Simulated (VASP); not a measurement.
# CrWN2 (R3m) in VASP: notebook

The runs below take CrWN2 through single point, with RPBE.

Program: VASP 6.6.1. These are calculated values, not measurements. Logs are shortened: lines on timing, memory, paths and dates and some standing lists are left out, and cuts for length are marked.

### 1 The crystal as given

It takes space group R3m (No. 160, trigonal). Conventional cell: a = 2.857 Å, b = 2.857 Å, c = 15.989 Å, α = 90.00°, β = 90.00°, γ = 120.00°. Around W (site symmetry 3m) lie 6 N at 2.13 to 2.14 Å. Cr (site symmetry 3m) has 6 N at 2.11 Å as nearest neighbours. N (site symmetry 3m) is surrounded by 3 Cr at 2.11 Å and 3 W at 2.13 Å. Around N (site symmetry 3m) lie 3 Cr at 2.11 Å and 3 W at 2.14 Å.

The cell comes from a database or a generator and needn't be the stable form of this composition.

### 2 Single point, RPBE, collinear spin, ferromagnetic start

Input file INCAR:

```
SYSTEM = CrWN2
  PREC = Accurate
  ENCUT = 500
  EDIFF = 1E-7
  ISMEAR = 0
  SIGMA = 0.1
  LREAL = .False.
  LASPH = .True.
  NELM = 150
  ALGO = Normal
  ISIF = 2
  LWAVE = .False.
  LCHARG = .False.
  ISPIN = 2
  MAGMOM = 0 3 0 0
  LORBIT = 11
  LMAXMIX = 4
  GGA = RP
```

Input file KPOINTS:

```
regular mesh
0
Gamma
  11 11 11
  0 0 0
```

Input file POSCAR:

```
CrWN2
5.579
    0.256041737964      0.147825766338      0.955287140635
   -0.256041737964      0.147825766338      0.955287140635
    0.000000000000     -0.295651532676      0.955287140635
W Cr N
1 1 2
Direct
    0.0016120000      0.0016120000      0.0016120000
    0.1679060000      0.1679060000      0.1679060000
    0.7526320000      0.7526320000      0.7526320000
    0.5830490000      0.5830490000      0.5830490000
```

Potentials or basis: VASP PAW PBE potentials, release 64 (W, Cr, N).

Started as:

```bash
cat potpaw_PBE.64/W/POTCAR potpaw_PBE.64/Cr/POTCAR potpaw_PBE.64/N/POTCAR > POTCAR
mpirun -np 1 vasp_std > vasp.out
```

OUTCAR:

```text
SYSTEM = CrWN2
   PREC = Accurate
   ENCUT = 500
   EDIFF = 1E-7
   ISMEAR = 0
   LREAL = .False.
   LASPH = .True.
   NELM = 150
   ISIF = 2
   ISPIN = 2
   LORBIT = 11
   GGA = RP

 ion  position               nearest neighbor table
   1  0.002  0.002  0.002-   3 2.13   3 2.13   3 2.13   4 2.14   4 2.14   4 2.14   2 2.66   2 3.14
                             2 3.14   2 3.14
   2  0.168  0.168  0.168-   4 2.11   4 2.11   4 2.11   3 2.11   3 2.11   3 2.11   1 2.66   1 3.14
                             1 3.14   1 3.14
   3  0.753  0.753  0.753-   2 2.11   2 2.11   2 2.11   1 2.13   1 2.13   1 2.13
   4  0.583  0.583  0.583-   2 2.11   2 2.11   2 2.11   1 2.14   1 2.14   1 2.14

  LATTYP: Found a trigonal (rhomboedric) cell.
 ALAT       =     5.5789535542
 COS(alpha) =     0.8688830737

  Lattice vectors:

 A1 = (   1.4284568561,   0.8247199504,   5.3295469576)
 A2 = (  -1.4284568561,   0.8247199504,   5.3295469576)
 A3 = (   0.0000000000,  -1.6494399008,   5.3295469576)

Analysis of symmetry for initial positions (statically):
=====================================================================
 Subroutine PRICEL returns:
 Original cell was already a primitive cell.

 Routine SETGRP: Setting up the symmetry group for a
 trigonal (rhombohedral) supercell.

 Subroutine GETGRP returns: Found  6 space group operations
 (whereof  6 operations were pure point group operations)
 out of a pool of 12 trial point group operations.

The static configuration has the point symmetry C_3v.

Analysis of symmetry for dynamics (positions and initial velocities):
=====================================================================
 Subroutine PRICEL returns:
 Original cell was already a primitive cell.

 Routine SETGRP: Setting up the symmetry group for a
 trigonal (rhombohedral) supercell.

 Subroutine GETGRP returns: Found  6 space group operations
 (whereof  6 operations were pure point group operations)
 out of a pool of 12 trial point group operations.

The dynamic configuration has the point symmetry C_3v.

Analysis of structural, dynamic, and magnetic symmetry:
=====================================================================
 Subroutine PRICEL returns:
 Original cell was already a primitive cell.

 Routine SETGRP: Setting up the symmetry group for a
 trigonal (rhombohedral) supercell.

 Subroutine GETGRP returns: Found  6 space group operations
 (whereof  6 operations were pure point group operations)
 out of a pool of 12 trial point group operations.

The overall configuration has the point symmetry C_3v.

 Subroutine INISYM returns: Found  6 space group operations
 (whereof  6 operations are pure point group operations),
 and found     1 'primitive' translations

----------------------------------------------------------------------------------------

                                     Primitive cell

  volume of cell :      37.6717

  direct lattice vectors                    reciprocal lattice vectors
     1.428456856  0.824719950  5.329546958     0.350028073  0.202088802  0.062544403
    -1.428456856  0.824719950  5.329546958    -0.350028073  0.202088802  0.062544403
     0.000000000 -1.649439901  5.329546958     0.000000000 -0.404177604  0.062544403

  length of vectors
     5.578953554  5.578953554  5.578953554     0.408988188  0.408988188  0.408988188

  position of ions in fractional coordinates (direct lattice)
     0.001612000  0.001612000  0.001612000
     0.167906000  0.167906000  0.167906000
     0.752632000  0.752632000  0.752632000
     0.583049000  0.583049000  0.583049000

  ion indices of the primitive-cell ions
   primitive index   ion index
                 1           1
                 2           2
                 3           3
                 4           4

----------------------------------------------------------------------------------------

 KPOINTS: regular mesh

Automatic generation of k-mesh.
 Grid dimensions read from file:
 generate k-points for:   11   11   11

 Generating k-lattice:

  Cartesian coordinates                     Fractional coordinates (reciprocal lattice)
     0.031820734  0.018371709  0.005685855     0.090909091 -0.000000000 -0.000000000
    -0.031820734  0.018371709  0.005685855    -0.000000000  0.090909091 -0.000000000
     0.000000000 -0.036743419  0.005685855    -0.000000000 -0.000000000  0.090909091

  Length of vectors
     0.037180744  0.037180744  0.037180744

  Shift w.r.t. Gamma in fractional coordinates (k-lattice)
     0.000000000  0.000000000  0.000000000

 Subroutine IBZKPT returns following result:
 ===========================================

 Found    146 irreducible k-points:

 Following reciprocal coordinates:
            Coordinates               Weight
  0.000000  0.000000  0.000000      1.000000
  0.090909  0.000000 -0.000000      6.000000
  0.181818 -0.000000  0.000000      6.000000
  0.272727  0.000000 -0.000000      6.000000
  0.363636 -0.000000  0.000000      6.000000
  0.454545 -0.000000  0.000000      6.000000
[... 16 lines left out ...]
 -0.272727  0.181818  0.000000     12.000000
 -0.181818  0.181818  0.000000      6.000000
 [... further k-points ...]
   k-points           NKPTS =    146   k-points in BZ     NKDIM =    146   number of bands    NBANDS=     17
   number of dos      NEDOS =    301   number of ions     NIONS =      4
   total plane-waves  NPLWV =  74088
   dimension x,y,z NGX =    42 NGY =   42 NGZ =   42
   dimension x,y,z NGXF=    84 NGYF=   84 NGZF=   84
   ions per type =               1   1   2
   NGX,Y,Z   is equivalent  to a cutoff of  12.52, 12.52, 12.52 a.u.
   NGXF,Y,Z  is equivalent  to a cutoff of  25.03, 25.03, 25.03 a.u.
 SYSTEM =  CrWN2
   PREC   = accura    normal or accurate (medium, high low for compatibility)
   ISTART =      0    job   : 0-new  1-cont  2-samecut
   ICHARG =      2    charge: 1-file 2-atom 10-const
   ISPIN  =      2    spin polarized calculation?
   LNONCOLLINEAR =      F non collinear calculations
   LSORBIT =      F    spin-orbit coupling
   LASPH  =      T    aspherical Exc in radial PAW
   ENCUT  =  500.0 eV  36.75 Ry    6.06 a.u.  10.17 10.17 10.17*2*pi/ulx,y,z
   NELM   =    150;   NELMIN=  2; NELMDL= -5     # of ELM steps
   EDIFF  = 0.1E-06   stopping-criterion for ELM
   LREAL  =      F    real-space projection
   EDIFFG = 0.1E-05   stopping-criterion for IOM
   NSW    =      0    number of steps for IOM
   IBRION =     -1    ionic relax: 0-MD 1-quasi-New 2-CG
   NFREE  =      0    steps in history (QN), initial steepest desc. (CG)
   ISIF   =      2    stress and relaxation
   ISYM   =      2    0-nonsym 1-usesym 2-fastsym
   POTIM  = 0.5000    time-step for ionic-motion
   TEBEG  =    0.0;   TEEND  =   0.0 temperature during run
   PSTRESS=    0.0 pullay stress
   NELECT =      22.0000    total number of electrons
   NUPDOWN=      -1.0000    fix difference up-down
   EMIN   =  10.00;   EMAX   =-10.00  energy-range for DOS
   EFERMI =   0.00;   METHOD = LEGACY
   ISMEAR =     0;   SIGMA  =   0.10  broadening in eV -4-tet -1-fermi 0-gaus
   EFERMI_NEDOS =   21; number of points for ismear=-14 and -15
   IALGO  =     38    algorithm
   IMIX   =      4    mixing-type and parameters
     AMIX     =   0.40;   BMIX     =  1.00
     AMIX_MAG =   1.60;   BMIX_MAG =  1.00
  volume/ion in A,a.u.               =       9.42        63.56
  Fermi-wavevector in a.u.,A,eV,Ry     =   1.368392  2.585887 25.476880  1.872498
  Thomas-Fermi vector in A             =   2.494361
   LORBIT       =     11    0 simple, 1 ext, 2 COOP (PROOUT), +10 PAW based schemes
   GGA     = RP    functional components
   LHFCALC =     F    Hartree Fock is set to
   AEXX    =    0.0000 exact exchange contribution
   IVDW    =     0    specifies the selected vdW correction
   LEPSILON=     F    determine dielectric tensor
   LRPA    =     F    only Hartree local field effects (RPA)
 spin polarized calculation
 Gauss-broadening in eV      SIGMA  =   0.10
  energy-cutoff  :      500.00
  volume of cell :       37.67
 maximum number of plane-waves:       969
 NGX is ok and might be reduce to    42
   NGX = 21   NGY = 21   NGZ = 21

 number of electron      22.0000001 magnetization       2.4849704

 Free energy of the ion-electron system (eV)
  ---------------------------------------------------
  ext. energy  EPLUGINS =         0.00000000
  ---------------------------------------------------
  free energy    TOTEN  =       -38.33341584 eV

  energy without entropy =      -38.32183570  energy(sigma->0) =      -38.32762577

 E-fermi :   9.7172     XC(G=0): -13.2742

 val. band max:        9.7115425133   @ k =  -0.4545   0.4545   0.0909
 cond. band min:       9.7193491111   @ k =   0.2727   0.1818   0.0909
 fundamental gap:      0.0078065978
 Fermi energy:         9.7171886836

 spin component 1

 k-point     1 :       0.0000    0.0000    0.0000
  band No.  band energies     occupation
      1      -9.0920      1.00000
      2      -6.5376      1.00000
      3      -0.4753      1.00000
      4       4.4890      1.00000
      5       4.4890      1.00000
      6       4.5099      1.00000
[... 9 lines left out ...]
     16      10.9654      0.00000
     17      12.7282      0.00000

 k-point     2 :       0.0909    0.0000   -0.0000
  band No.  band energies     occupation
      1      -8.9276      1.00000
      2      -6.5655      1.00000
      3      -0.2387      1.00000
      4       4.0101      1.00000
      5       4.3491      1.00000
      6       4.3641      1.00000
[... 9 lines left out ...]
     16      11.1884      0.00000
     17      12.5716      0.00000
[... 421 lines left out ...]
 k-point    24 :      -0.1818    0.1818    0.0000
  band No.  band energies     occupation
      1      -7.5282      1.00000
      2      -6.6860      1.00000
      3       1.0545      1.00000
      4       2.2256      1.00000
      5       2.5786      1.00000
      6       3.7764      1.00000
[... 9 lines left out ...]
     16      12.7225      0.00000
     17      13.0374      0.00000

 [... further k-points ...]

 spin component 2

 k-point     1 :       0.0000    0.0000    0.0000
  band No.  band energies     occupation
      1      -9.0161      1.00000
      2      -6.5057      1.00000
      3      -0.2839      1.00000
      4       4.5395      1.00000
      5       4.5395      1.00000
      6       4.8719      1.00000
[... 9 lines left out ...]
     16      11.1743      0.00000
     17      13.1609      0.00000

 k-point     2 :       0.0909    0.0000   -0.0000
  band No.  band energies     occupation
      1      -8.8531      1.00000
      2      -6.5318      1.00000
      3      -0.0493      1.00000
      4       4.0954      1.00000
      5       4.5798      1.00000
      6       4.6833      1.00000
[... 9 lines left out ...]
     16      11.6257      0.00000
     17      13.1367      0.00000
[... 421 lines left out ...]
 k-point    24 :      -0.1818    0.1818    0.0000
  band No.  band energies     occupation
      1      -7.4695      1.00000
      2      -6.6435      1.00000
      3       1.2146      1.00000
      4       2.3988      1.00000
      5       2.7741      1.00000
      6       3.9570      1.00000
[... 9 lines left out ...]
     16      13.0998      0.00000
     17      13.4732      0.00000

 [... further k-points ...]

------------------------ aborting loop because EDIFF is reached ----------------------------------------

  FORCE on cell =-STRESS in cart. coord.  units (eV):
  Direction    XX          YY          ZZ          XY          YZ          ZX
  --------------------------------------------------------------------------------------
  -------------------------------------------------------------------------------------
  Total        3.6310436      3.6310436      1.9200151      0.0000000     -0.0000000     -0.0000000
  in kB      154.4282938    154.4282938     81.6582456      0.0000000     -0.0000000     -0.0000000
  external PRESSURE =     130.1716110 kB  Pullay stress =       0.0000000 kB

 VOLUME and BASIS-vectors are now :
 -----------------------------------------------------------------------------
  energy-cutoff  :      500.00
  volume of cell :       37.67
      direct lattice vectors                 reciprocal lattice vectors
     1.428456856  0.824719950  5.329546958     0.350028073  0.202088802  0.062544403
    -1.428456856  0.824719950  5.329546958    -0.350028073  0.202088802  0.062544403
     0.000000000 -1.649439901  5.329546958     0.000000000 -0.404177604  0.062544403

 POSITION                                       TOTAL-FORCE (eV/Angst)
 -----------------------------------------------------------------------------------
      0.00000      0.00000      0.02577         0.000000      0.000000     -0.542772
      0.00000      0.00000      2.68459         0.000000     -0.000000     -0.027266
      0.00000      0.00000     12.03356         0.000000     -0.000000      0.306085
      0.00000      0.00000      9.32216         0.000000     -0.000000      0.263954
 -----------------------------------------------------------------------------------
    total drift:                               -0.000000      0.000000      0.000247

  FREE ENERGIE OF THE ION-ELECTRON SYSTEM (eV)
  ---------------------------------------------------
  free  energy   TOTEN  =       -38.3334158429 eV

  energy  without entropy=      -38.3218356957  energy(sigma->0) =      -38.32762577

 total charge

# of ion       s       p       d       tot
------------------------------------------
    1        0.601   0.857   4.366   5.824
    2        0.381   0.629   4.529   5.538
    3        1.242   2.499   0.000   3.741
    4        1.238   2.517   0.000   3.755
--------------------------------------------------
tot          3.462   6.502   8.895  18.859

 magnetization (x)

# of ion       s       p       d       tot
------------------------------------------
    1        0.003   0.001   0.069   0.073
    2        0.014   0.020   2.307   2.340
    3       -0.003  -0.006   0.000  -0.009
    4       -0.002   0.010   0.000   0.007
--------------------------------------------------
tot          0.011   0.024   2.376   2.411
```

Run time: 17 min. Hardware: 1 thread of Intel Xeon Platinum 8259CL at 2.50GHz (Skylake/Cascade Lake), shared host; peak memory 0.43 GiB.

Results:

```
Free energy                                           : -38.3334 eV
Pressure                                              : 13.0 GPa
Largest force                                         : 0.543 eV/Å
Band gap on the k mesh                                : none (metal or under the smearing width)
Net moment                                            : 2.48 μB per cell
Site moments                                          : W +0.07; Cr +2.34; N -0.01, +0.01 μB
Valence electrons inside the program's atomic spheres : W 5.82; Cr 5.54; N 3.74, 3.75
```

Forces on the atoms (eV/Å):
```
W    0.000  0.000 -0.543
Cr   0.000  0.000 -0.027
N    0.000  0.000  0.306
N    0.000  0.000  0.264
```

Caveat: the PAW data sets were made with another functional, which shifts forces and pressure a little; a cell with one magnetic atom can't hold antiferromagnetic order, which such compounds often take. With open d or f shells a metallic result of RPBE can be an artefact of self-interaction; +U or a hybrid may open a gap.

### 3 Single point, RPBE, collinear spin, ferromagnetic start

Input file run.py:

```python
from ase.calculators.vasp import Vasp
from ase.dft.bandgap import bandgap
from ase.io import read

atoms = read('POSCAR')
atoms.set_initial_magnetic_moments([0.0, 3.0, 0.0, 0.0])
calc = Vasp(
    directory='calc',
    xc='rpbe',
    pp='PBE',
    setups='minimal',
    prec='Accurate',
    encut=500,
    ediff=1e-07,
    ismear=0,
    sigma=0.1,
    lreal=False,
    lasph=True,
    nelm=100,
    algo='Normal',
    isif=2,
    lwave=False,
    lcharg=False,
    ispin=2,
    lorbit=11,
    lmaxmix=4,
    kpts=[11, 11, 11],
    gamma=True,
)
atoms.calc = calc

print('energy (eV):', atoms.get_potential_energy())
print('free energy (eV):', atoms.get_potential_energy(force_consistent=True))
print('forces (eV/A):')
print(atoms.get_forces())
print('stress (eV/A^3, Voigt):', atoms.get_stress())
print('Fermi level (eV):', calc.get_fermi_level())
print('moment (muB):', atoms.get_magnetic_moment())
print('site moments (muB):', atoms.get_magnetic_moments())
gap, top, bottom = bandgap(calc)
print('band gap (eV):', gap, 'from (spin, k, band)', top, 'to', bottom)
```

Input file POSCAR:

```
CrWN2
1.0
    1.4284568561      0.8247199504      5.3295469576
   -1.4284568561      0.8247199504      5.3295469576
    0.0000000000     -1.6494399008      5.3295469576
W Cr N
1 1 2
Direct
    0.0016120000      0.0016120000      0.0016120000
    0.1679060000      0.1679060000      0.1679060000
    0.7526320000      0.7526320000      0.7526320000
    0.5830490000      0.5830490000      0.5830490000
```

Potentials or basis: VASP PAW PBE potentials, release 64 (W, Cr, N).

Started as:

```bash
python run.py
```

It took 16 min on 1 thread of Intel Xeon Platinum 8259CL at 2.50GHz (Skylake/Cascade Lake), shared host; peak memory 0.44 GiB.

The run converged. Its results:

```
Free energy                                           : -38.3334 eV
Pressure                                              : 13.0 GPa
Largest force                                         : 0.543 eV/Å
Band gap on the k mesh                                : none (metal or under the smearing width)
Net moment                                            : 2.48 μB per cell
Site moments                                          : W +0.07; Cr +2.34; N -0.01, +0.01 μB
Valence electrons inside the program's atomic spheres : W 5.82; Cr 5.54; N 3.74, 3.75
```

Forces on the atoms (eV/Å):
```
W    0.000  0.000 -0.543
Cr   0.000  0.000 -0.027
N    0.000  0.000  0.306
N    0.000  0.000  0.264
```

Stress tensor (GPa, compression positive):
```
15.44  0.00  0.00
 0.00 15.44  0.00
 0.00  0.00  8.17
```

Levels at points of the mesh, in eV from the Fermi level:
Spin up:
```
           k point  band 8  band 9  band 10  band 11  band 12  band 13  band 14  band 15  band 16  band 17
(0.00, 0.00, 0.00)   -4.37   -3.21    -1.75    -1.75    -0.22    -0.22     0.16     1.25     1.25     3.01
```
Spin down:
| k point | band 7 | band 8 | band 9 | band 10 | band 11 | band 12 | band 13 | band 14 |
| --- | --- | --- | --- | --- | --- | --- | --- | --- |
| (0.00, 0.00, 0.00) | -4.85 | -3.51 | -3.20 | 0.36 | 0.36 | 0.88 | 0.88 | 1.46 |

Caveat: the PAW data sets were made with another functional, which shifts forces and pressure a little; a cell with one magnetic atom can't hold antiferromagnetic order, which such compounds often take. Spin-orbit coupling is left out, which matters for the levels of W.

### 4 For comparison

An earlier run on the cell as given: functional PBE; potentials or basis VASP PAW PBE potentials, release 64 (W_sv, Cr_pv, N); cutoff 520 eV; k mesh 11 × 11 × 11; occupations fermi-dirac, width 0.05 eV; collinear spin, ferromagnetic start; starting moments [0.0, 3.0, 0.0, 0.0] μB.

- Pressure: 4.4 GPa
- Largest force: 0.350 eV/Å
- Band gap on the k mesh: none (metal or under the smearing width)
- Net moment: 1.85 μB per cell
- Site moments: W +0.04; Cr +1.75; N -0.01, +0.00 μB
- Valence electrons inside the program's atomic spheres: W 12.15; Cr 10.88; N 3.73, 3.75
